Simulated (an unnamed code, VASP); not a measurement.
# Ca12As4Cl11 (V_Cl hop (4.1 A)) in two plane-wave programs, part 2 of 2

Wanted: the spread between two codes on one cell, functional and k mesh. The cell is taken from a series of runs on this material, whose earlier steps may have relaxed, scaled, displaced or heated it; both programs get it as it stands.

VASP 6.6.1 and the unnamed code.

So far: The starting structure; the unnamed code: single point, HSE06.

In doubt: a hybrid run on one k-point (step 2), which bears on gaps, levels and energies.

### Step 3. VASP: single point, HSE06

Level of this step: HSE06; plane waves and PAW (Ca_sv, As, Cl) (VASP).

The same cell, functional and mesh now go to VASP, with its own data sets.

Lines of VASP's logs that name or quote its potential files are left out.

The run reads the wave functions of an earlier VASP run, which isn't shown here.

INCAR

```
SYSTEM = Ca12As4Cl11
PREC = Accurate
ENCUT = 400
EDIFF = 1E-06
NELM = 100
ISMEAR = 0
SIGMA = 0.01
LREAL = Auto
ALGO = Normal
LHFCALC = .TRUE.
AEXX = 0.25
GGA = PE
HFSCREEN = 0.208
LASPH = .TRUE.
NELECT = 216
NBANDS = 126
PRECFOCK = Fast
LORBIT = 11
LWAVE = .FALSE.
LCHARG = .FALSE.
ISIF = 2
ISYM = 0
```

POSCAR

```
Ca12As4Cl11
1.0
   -5.6861891627      5.6861891627      5.6861891627
    5.6861891627     -5.6861891627      5.6861891627
    5.6861891627      5.6861891627     -5.6861891627
Ca As Cl
12 4 11
Direct
    0.9987284528      0.2491514493      0.2503476313
    0.9987109407      0.7493661549      0.7501512442
    0.4985794110      0.2490823919      0.7502025023
    0.4988787518      0.7494041710      0.2502064510
    0.2640191536      0.0144273297      0.2500522145
    0.2460441206      0.4965715292      0.7501408326
    0.7512746599      0.0018882483      0.7502300387
    0.7334865709      0.4839815187      0.2501449408
    0.2461496362      0.2493587259      0.9977453931
    0.2638942911      0.7491060751      0.5152528960
    0.7513341540      0.2495375122      0.5031203249
    0.7333599739      0.7492446264      0.9848907246
    0.9987158138      0.9974916693      0.0020032621
    0.9987019879      0.5010395723      0.4984521090
    0.4951622179      0.9975010615      0.4984278426
    0.5022335428      0.5009760296      0.0019459561
    0.2467224071      0.9977284216      0.7465673236
    0.2463217958      0.5007677978      0.2494205679
    0.7505473335      0.9976414130      0.2505668005
    0.7513025949      0.5008348484      0.7544306241
    0.2467056060      0.7488563316      0.0017592095
    0.7506185947      0.2526535451      0.0017720318
    0.7512650119      0.7501449082      0.4986223240
    0.9986589952      0.2493078524      0.7503246567
    0.2461515772      0.2451559863      0.4985864663
    0.4987848533      0.2500425728      0.2509717160
    0.4985415916      0.7488802699      0.7498597726
```

KPOINTS

```
Automatic mesh
0
Gamma
1 1 1
0.25 0.25 0.25
```

Potentials, in the order of the species: Ca_sv, As and Cl (PBE family, release 64).

Started as:

```console
export OMP_NUM_THREADS=3
mpirun -np 1 vasp_std
```

Numbers of over 12 decimals in the logs are rounded to 6 here.

The program printed:

```text
[banner, memory and clock lines left out]
running    1 mpi-ranks, on    1 nodes
 distrk:  each k-point on    1 cores,    1 groups
 distr:  one band on    1 cores,    1 groups
 Offloading initialized ...    1 GPUs detected
 POSCAR found type information on POSCAR CaAsCl
 POSCAR found :  3 types and      27 ions
 LDA part: xc-table for (Slater+PW92), standard interpolation
|                                                                             |
|           W    W    AA    RRRRR   N    N  II  N    N   GGGG   !!!           |
|           W    W   A  A   R    R  NN   N  II  NN   N  G    G  !!!           |
|           W    W  A    A  R    R  N N  N  II  N N  N  G       !!!           |
|           W WW W  AAAAAA  RRRRR   N  N N  II  N  N N  G  GGG   !            |
|           WW  WW  A    A  R   R   N   NN  II  N   NN  G    G                |
|           W    W  A    A  R    R  N    N  II  N    N   GGGG   !!!           |
|                                                                             |
|     Your generating k-point grid is not commensurate with the symmetry      |
|     of the lattice. This can cause slow convergence with respect to         |
|     k-points for HF-type calculations.                                      |
|     Suggested SOLUTIONS:                                                    |
|      ) If not already the case, use automatic k-point generation,           |
|      ) and/or shift your grid to Gamma (G) (e.g. required for               |
|        hexagonal, fcc, and fcc-orthorhombic lattices).                      |
|      ) and/or set KBLOWUP = .FALSE.                                         |
|                                                                             |

 found WAVECAR, reading the header
 POSCAR, INCAR and KPOINTS ok, starting setup
 FFT: planning ... GRIDC
 FFT: planning ... GRID_SOFT
 FFT: planning ... GRID
 reading WAVECAR
 the WAVECAR file was read successfully
 initial charge from wavefunction
 entering main loop
       N       E                     dE             d eps       ncg     rms          rms(c)
DAV:   1    -0.133166737436E+03   -0.13317E+03   -0.53873E+00   264   0.583E+00    0.518E+00
DAV:   2    -0.133231323175E+03   -0.64586E-01   -0.31552E-01   312   0.147E+00    0.334E+00
DAV:   3    -0.133206350194E+03    0.24973E-01   -0.33826E-02   320   0.606E-01    0.204E+00
DAV:   4    -0.133199902249E+03    0.64479E-02   -0.17192E-02   336   0.326E-01    0.124E+00
DAV:   5    -0.133198742275E+03    0.11600E-02   -0.44962E-03   360   0.139E-01    0.715E-01
DAV:   6    -0.133198326424E+03    0.41585E-03   -0.88039E-04   360   0.560E-02    0.406E-01
DAV:   7    -0.133198160156E+03    0.16627E-03   -0.17092E-04   352   0.288E-02    0.224E-01
DAV:   8    -0.133198106541E+03    0.53616E-04   -0.47682E-05   288   0.171E-02    0.122E-01
DAV:   9    -0.133198092203E+03    0.14337E-04   -0.18699E-05   288   0.109E-02    0.662E-02
DAV:  10    -0.133198089997E+03    0.22060E-05   -0.65522E-06   216   0.760E-03    0.361E-02
DAV:  11    -0.133198090988E+03   -0.99096E-06   -0.27584E-06   178   0.493E-03
   1 F= -.13319809E+03 E0= -.13319809E+03  d E =-.973197E-75
```

Hardware: 1 × NVIDIA H100 80GB HBM3 (shared with other runs) with 1 MPI rank × 3 threads of AMD EPYC 7R13 (Zen 3), shared host.

OUTCAR, selected parts (step 3):

```text
NELECT = 216

 ion  position               nearest neighbor table
   1  0.999  0.249  0.250-  25 2.84  19 2.84  13 2.84  14 2.84  18 2.84  22 2.84
   2  0.999  0.749  0.750-  23 2.84  17 2.84  13 2.84  14 2.84  21 2.84  20 2.84
   3  0.499  0.249  0.750-  17 2.84  15 2.84  16 2.84  22 2.84  25 2.84  20 2.84
   4  0.499  0.749  0.250-  19 2.84  15 2.84  16 2.84  23 2.84  21 2.84  18 2.85
   5  0.264  0.014  0.250-  26 2.67  13 2.83  15 2.83  21 2.83  25 2.83
   6  0.246  0.497  0.750-  24 2.81  25 2.86  21 2.86  14 2.86  16 2.86  27 2.87
   7  0.751  0.002  0.750-  24 2.81  22 2.86  23 2.86  15 2.86  13 2.86  27 2.87
   8  0.733  0.484  0.250-  26 2.67  16 2.83  14 2.83  22 2.83  23 2.83
   9  0.246  0.249  0.998-  24 2.81  18 2.86  17 2.86  16 2.86  13 2.86  26 2.87
  10  0.264  0.749  0.515-  27 2.67  14 2.83  15 2.83  18 2.83  17 2.83
  11  0.751  0.250  0.503-  24 2.81  20 2.86  15 2.86  14 2.86  19 2.86  26 2.87
  12  0.733  0.749  0.985-  27 2.67  16 2.83  13 2.83  19 2.83  20 2.83
  13  0.999  0.997  0.002-   5 2.83  12 2.83   2 2.84   1 2.84   9 2.86   7 2.86
  14  0.999  0.501  0.498-  10 2.83   8 2.83   2 2.84   1 2.84   6 2.86  11 2.86
  15  0.495  0.998  0.498-   5 2.83  10 2.83   3 2.84   4 2.84  11 2.86   7 2.86
  16  0.502  0.501  0.002-   8 2.83  12 2.83   3 2.84   4 2.84   9 2.86   6 2.86
  17  0.247  0.998  0.747-  10 2.83   3 2.84   2 2.84   9 2.86
  18  0.246  0.501  0.249-  10 2.83   1 2.84   4 2.85   9 2.86
  19  0.751  0.998  0.251-  12 2.83   4 2.84   1 2.84  11 2.86
  20  0.751  0.501  0.754-  12 2.83   2 2.84   3 2.84  11 2.86
  21  0.247  0.749  0.002-   5 2.83   4 2.84   2 2.84   6 2.86
  22  0.751  0.253  0.002-   8 2.83   3 2.84   1 2.84   7 2.86
  23  0.751  0.750  0.499-   8 2.83   2 2.84   4 2.84   7 2.86
  24  0.999  0.249  0.750-   7 2.81  11 2.81   6 2.81   9 2.81
  25  0.246  0.245  0.499-   5 2.83   1 2.84   3 2.84   6 2.86
  26  0.499  0.250  0.251-   5 2.67   8 2.67   9 2.87  11 2.87
  27  0.499  0.749  0.750-  10 2.67  12 2.67   6 2.87   7 2.87

 Found      1 irreducible k-points:

   k-points           NKPTS =      1   k-points in BZ     NKDIM =      2   number of bands    NBANDS=    126

   dimension x,y,z NGX =    64 NGY =   64 NGZ =   64
   dimension x,y,z NGXF=   128 NGYF=  128 NGZF=  128

   ENCUT  =  400.0 eV  29.40 Ry    5.42 a.u.  16.06 16.06 16.06*2*pi/ulx,y,z

 k-points in reciprocal lattice and weights: Automatic mesh
   0.25000000  0.25000000  0.25000000       1.000

  exchange ACFDT corr.  =         0.00000000  see jH, gK, PRB 81, 115126

 average (electrostatic) potential at core
       1 -41.7323       2 -41.7330       3 -41.7324       4 -41.7338       5 -41.9823
       6 -41.8983       7 -41.8992       8 -41.9825       9 -41.8985      10 -41.9828
      11 -41.8983      12 -41.9830      13 -45.9221      14 -45.9219      15 -45.9224
      16 -45.9221      17 -89.5755      18 -89.5760      19 -89.5758      20 -89.5765
      21 -89.5760      22 -89.5755      23 -89.5764      24 -89.7044      25 -89.5759
      26 -89.9026      27 -89.9022

 E-fermi :   1.4005

 k-point     1 :       0.2500    0.2500    0.2500
  band No.  band energies     occupation
    ...
    104       1.2356      2.00000
    105       1.2364      2.00000
    106       1.2427      2.00000
    107       1.2442      2.00000
    108       1.2711      2.00000
    109       4.7504      0.00000
    110       5.7179      0.00000
    111       5.7189      0.00000
    112       5.9388      0.00000
    113       5.9751      0.00000
    ...

  Total       -0.0895425      3.5841785      3.6008172     -0.0154164     -0.0131165     -0.0118999
  in kB       -0.1950814      7.8086563      7.8449062     -0.0335869     -0.0285763     -0.0259258
  external PRESSURE =       5.1528270 kB  Pullay stress =       0.0000000 kB

  energy-cutoff  :      400.00
  volume of cell :      735.40
      direct lattice vectors                 reciprocal lattice vectors
    -5.686189163  5.686189163  5.686189163     0.000000000  0.087932354  0.087932354
     5.686189163 -5.686189163  5.686189163     0.087932354  0.000000000  0.087932354
     5.686189163  5.686189163 -5.686189163     0.087932354  0.087932354  0.000000000

 POSITION                                       TOTAL-FORCE (eV/Angst)
 -----------------------------------------------------------------------------------
     -2.83871      5.68576      5.67216         0.000415     -0.004398      0.000914
      2.84768      5.68332      5.67440        -0.000899      0.002724     -0.000094
      2.84711      5.68448     -0.01445         0.001832     -0.000742      0.003252
      2.84726     -0.00181      5.67525         0.000344     -0.000428     -0.004345
      0.00262      2.84107      0.16146         0.003817      0.000217     -0.070914
      5.68999      2.84090     -0.04279         0.001280      0.001633     -0.005613
      0.00480      8.52710      0.01668        -0.000975      0.001900      0.006581
      0.00364      2.84110      5.50038        -0.000042      0.000835      0.069499
      5.69162      5.65512     -2.85581        -0.001416     -0.007650     -0.000051
      5.68883      0.17082      2.83029         0.003173     -0.068906      0.000421
      0.00753      5.71415      2.83031        -0.006035      0.005880      0.001249
      5.69060      5.50995      2.83010        -0.000653      0.070741      0.000933
      0.00443      0.01835     11.33942         0.000006      0.025702     -0.032143
      0.00449      5.66410      5.69352        -0.003038     -0.026479      0.022858
      5.69055     -0.02224      5.65341        -0.002032     -0.023357     -0.032636
      0.00391      0.01822      5.69337         0.000073      0.019904      0.024941
      8.51549     -0.02524      2.83106         0.004266     -0.008708     -0.002598
      2.86508     -0.02858      2.82984        -0.002334     -0.008013      0.003254
      2.82979      0.01975      8.51576         0.005680      0.009702      0.003492
      2.86563      5.71404      2.83006        -0.000303      0.006047      0.001014
      2.86533     -2.84532      5.65095        -0.005307      0.000889     -0.008185
     -2.82145      2.84160      5.69472        -0.002412      0.000170      0.010317
      2.82889      2.84163      5.70204         0.005220     -0.002460      0.008079
      0.00554      8.52744      2.82969        -0.000565      0.000527      0.002415
      2.82940      2.84072     -0.04139         0.001223      0.003050     -0.006335
      0.01268      2.84147      2.83090        -0.000586     -0.000300     -0.000073
      5.68732      2.84037      2.82923        -0.000729      0.001522      0.003768
 -----------------------------------------------------------------------------------
    total drift:                               -0.000821     -0.001985     -0.025941

  FREE ENERGIE OF THE ION-ELECTRON SYSTEM (eV)
  ---------------------------------------------------
  free  energy   TOTEN  =      -133.1980909882 eV

  energy  without entropy=     -133.1980909882  energy(sigma->0) =     -133.19809099

 total charge
# of ion       s       p       d       tot
------------------------------------------
    1        2.033   5.856   0.209   8.098
    2        2.033   5.856   0.209   8.098
    3        2.033   5.856   0.209   8.098
    4        2.033   5.856   0.209   8.098
    5        2.038   5.857   0.212   8.107
    6        2.033   5.854   0.206   8.093
    7        2.033   5.854   0.206   8.092
    8        2.038   5.857   0.212   8.107
    9        2.033   5.854   0.206   8.093
   10        2.037   5.857   0.212   8.107
   11        2.033   5.854   0.206   8.093
   12        2.037   5.857   0.212   8.107
   13        1.210   1.749   0.003   2.963
   14        1.210   1.749   0.003   2.963
   15        1.210   1.749   0.003   2.963
   16        1.210   1.749   0.003   2.963
   17        1.584   3.591   0.000   5.175
   18        1.584   3.591   0.000   5.174
   19        1.584   3.591   0.000   5.175
   20        1.584   3.591   0.000   5.175
   21        1.584   3.591   0.000   5.175
   22        1.584   3.591   0.000   5.175
   23        1.584   3.591   0.000   5.174
   24        1.584   3.598   0.000   5.182
   25        1.584   3.591   0.000   5.175
   26        1.585   3.612   0.000   5.197
   27        1.585   3.612   0.000   5.197
--------------------------------------------------
tot         46.678 116.811   2.521 166.010
```

The run ends at a pressure of 0.52 GPa, with forces up to 0.071 eV/Å.

### Step 4. Differences

Known differences besides the potentials themselves: exact exchange at q = 0 is treated differently, which shows on coarse meshes; VASP keeps PBE cores, the unnamed code makes them for the functional; fixed occupations in the unnamed code, narrow Gaussian smearing in VASP; the cutoff is 420 eV in the unnamed code and 400 eV in VASP (PREC = Accurate, projectors in real space); VASP takes a coarser grid for exact exchange (PRECFOCK = Fast); VASP's log warns that its k mesh lacks the lattice's symmetry, so the two programs may sample other points. Total energies have different zeros and are not compared.

Both answers:

| quantity | unnamed code | VASP | difference |
| --- | --- | --- | --- |
| gap on the k mesh (eV) | 3.488 | 3.479 | +0.009 |

The largest component of a force difference here is 16 meV/Å. A gap on the mesh is an upper bound, since the band edges may lie between its points. The cell carries a charge of +1 e against a uniform background, so its pressure also hangs on how the neutralising background is counted, and in a defect's cell a gap may be the spacing between its levels.

### Step 5. What came out

```yaml
difference_in_gap_on_the_k_mesh_single_point_hse06: 0.0088 eV
```

In words: The difference in gap on the k mesh is 0.0088 eV (single point, HSE06), within the 0.08 eV picked in this series as the mark of a large difference. The data sets hold unlike numbers of valence electrons (256 in the unnamed code and 216 in VASP), so part of the differences may come from the potentials. Such differences can come from data sets, numerical settings and the points named under the comparisons, not from the functional's error against experiment.

[Lines on the potential files, build, host, timing and source positions are cut from VASP's logs without a mark.]

[Logs are printed without paths, hosts, clocks, repeated set-up lines and the standing remarks that a program may print on its own settings, such as how far it seeks lower states.]

[Hosts, paths, dates, database ids (printed as entryN), source tags and the programs' standing remarks are cut or masked in the printed files.]

[VASP runs that did not converge can be left out without a line of their own.]
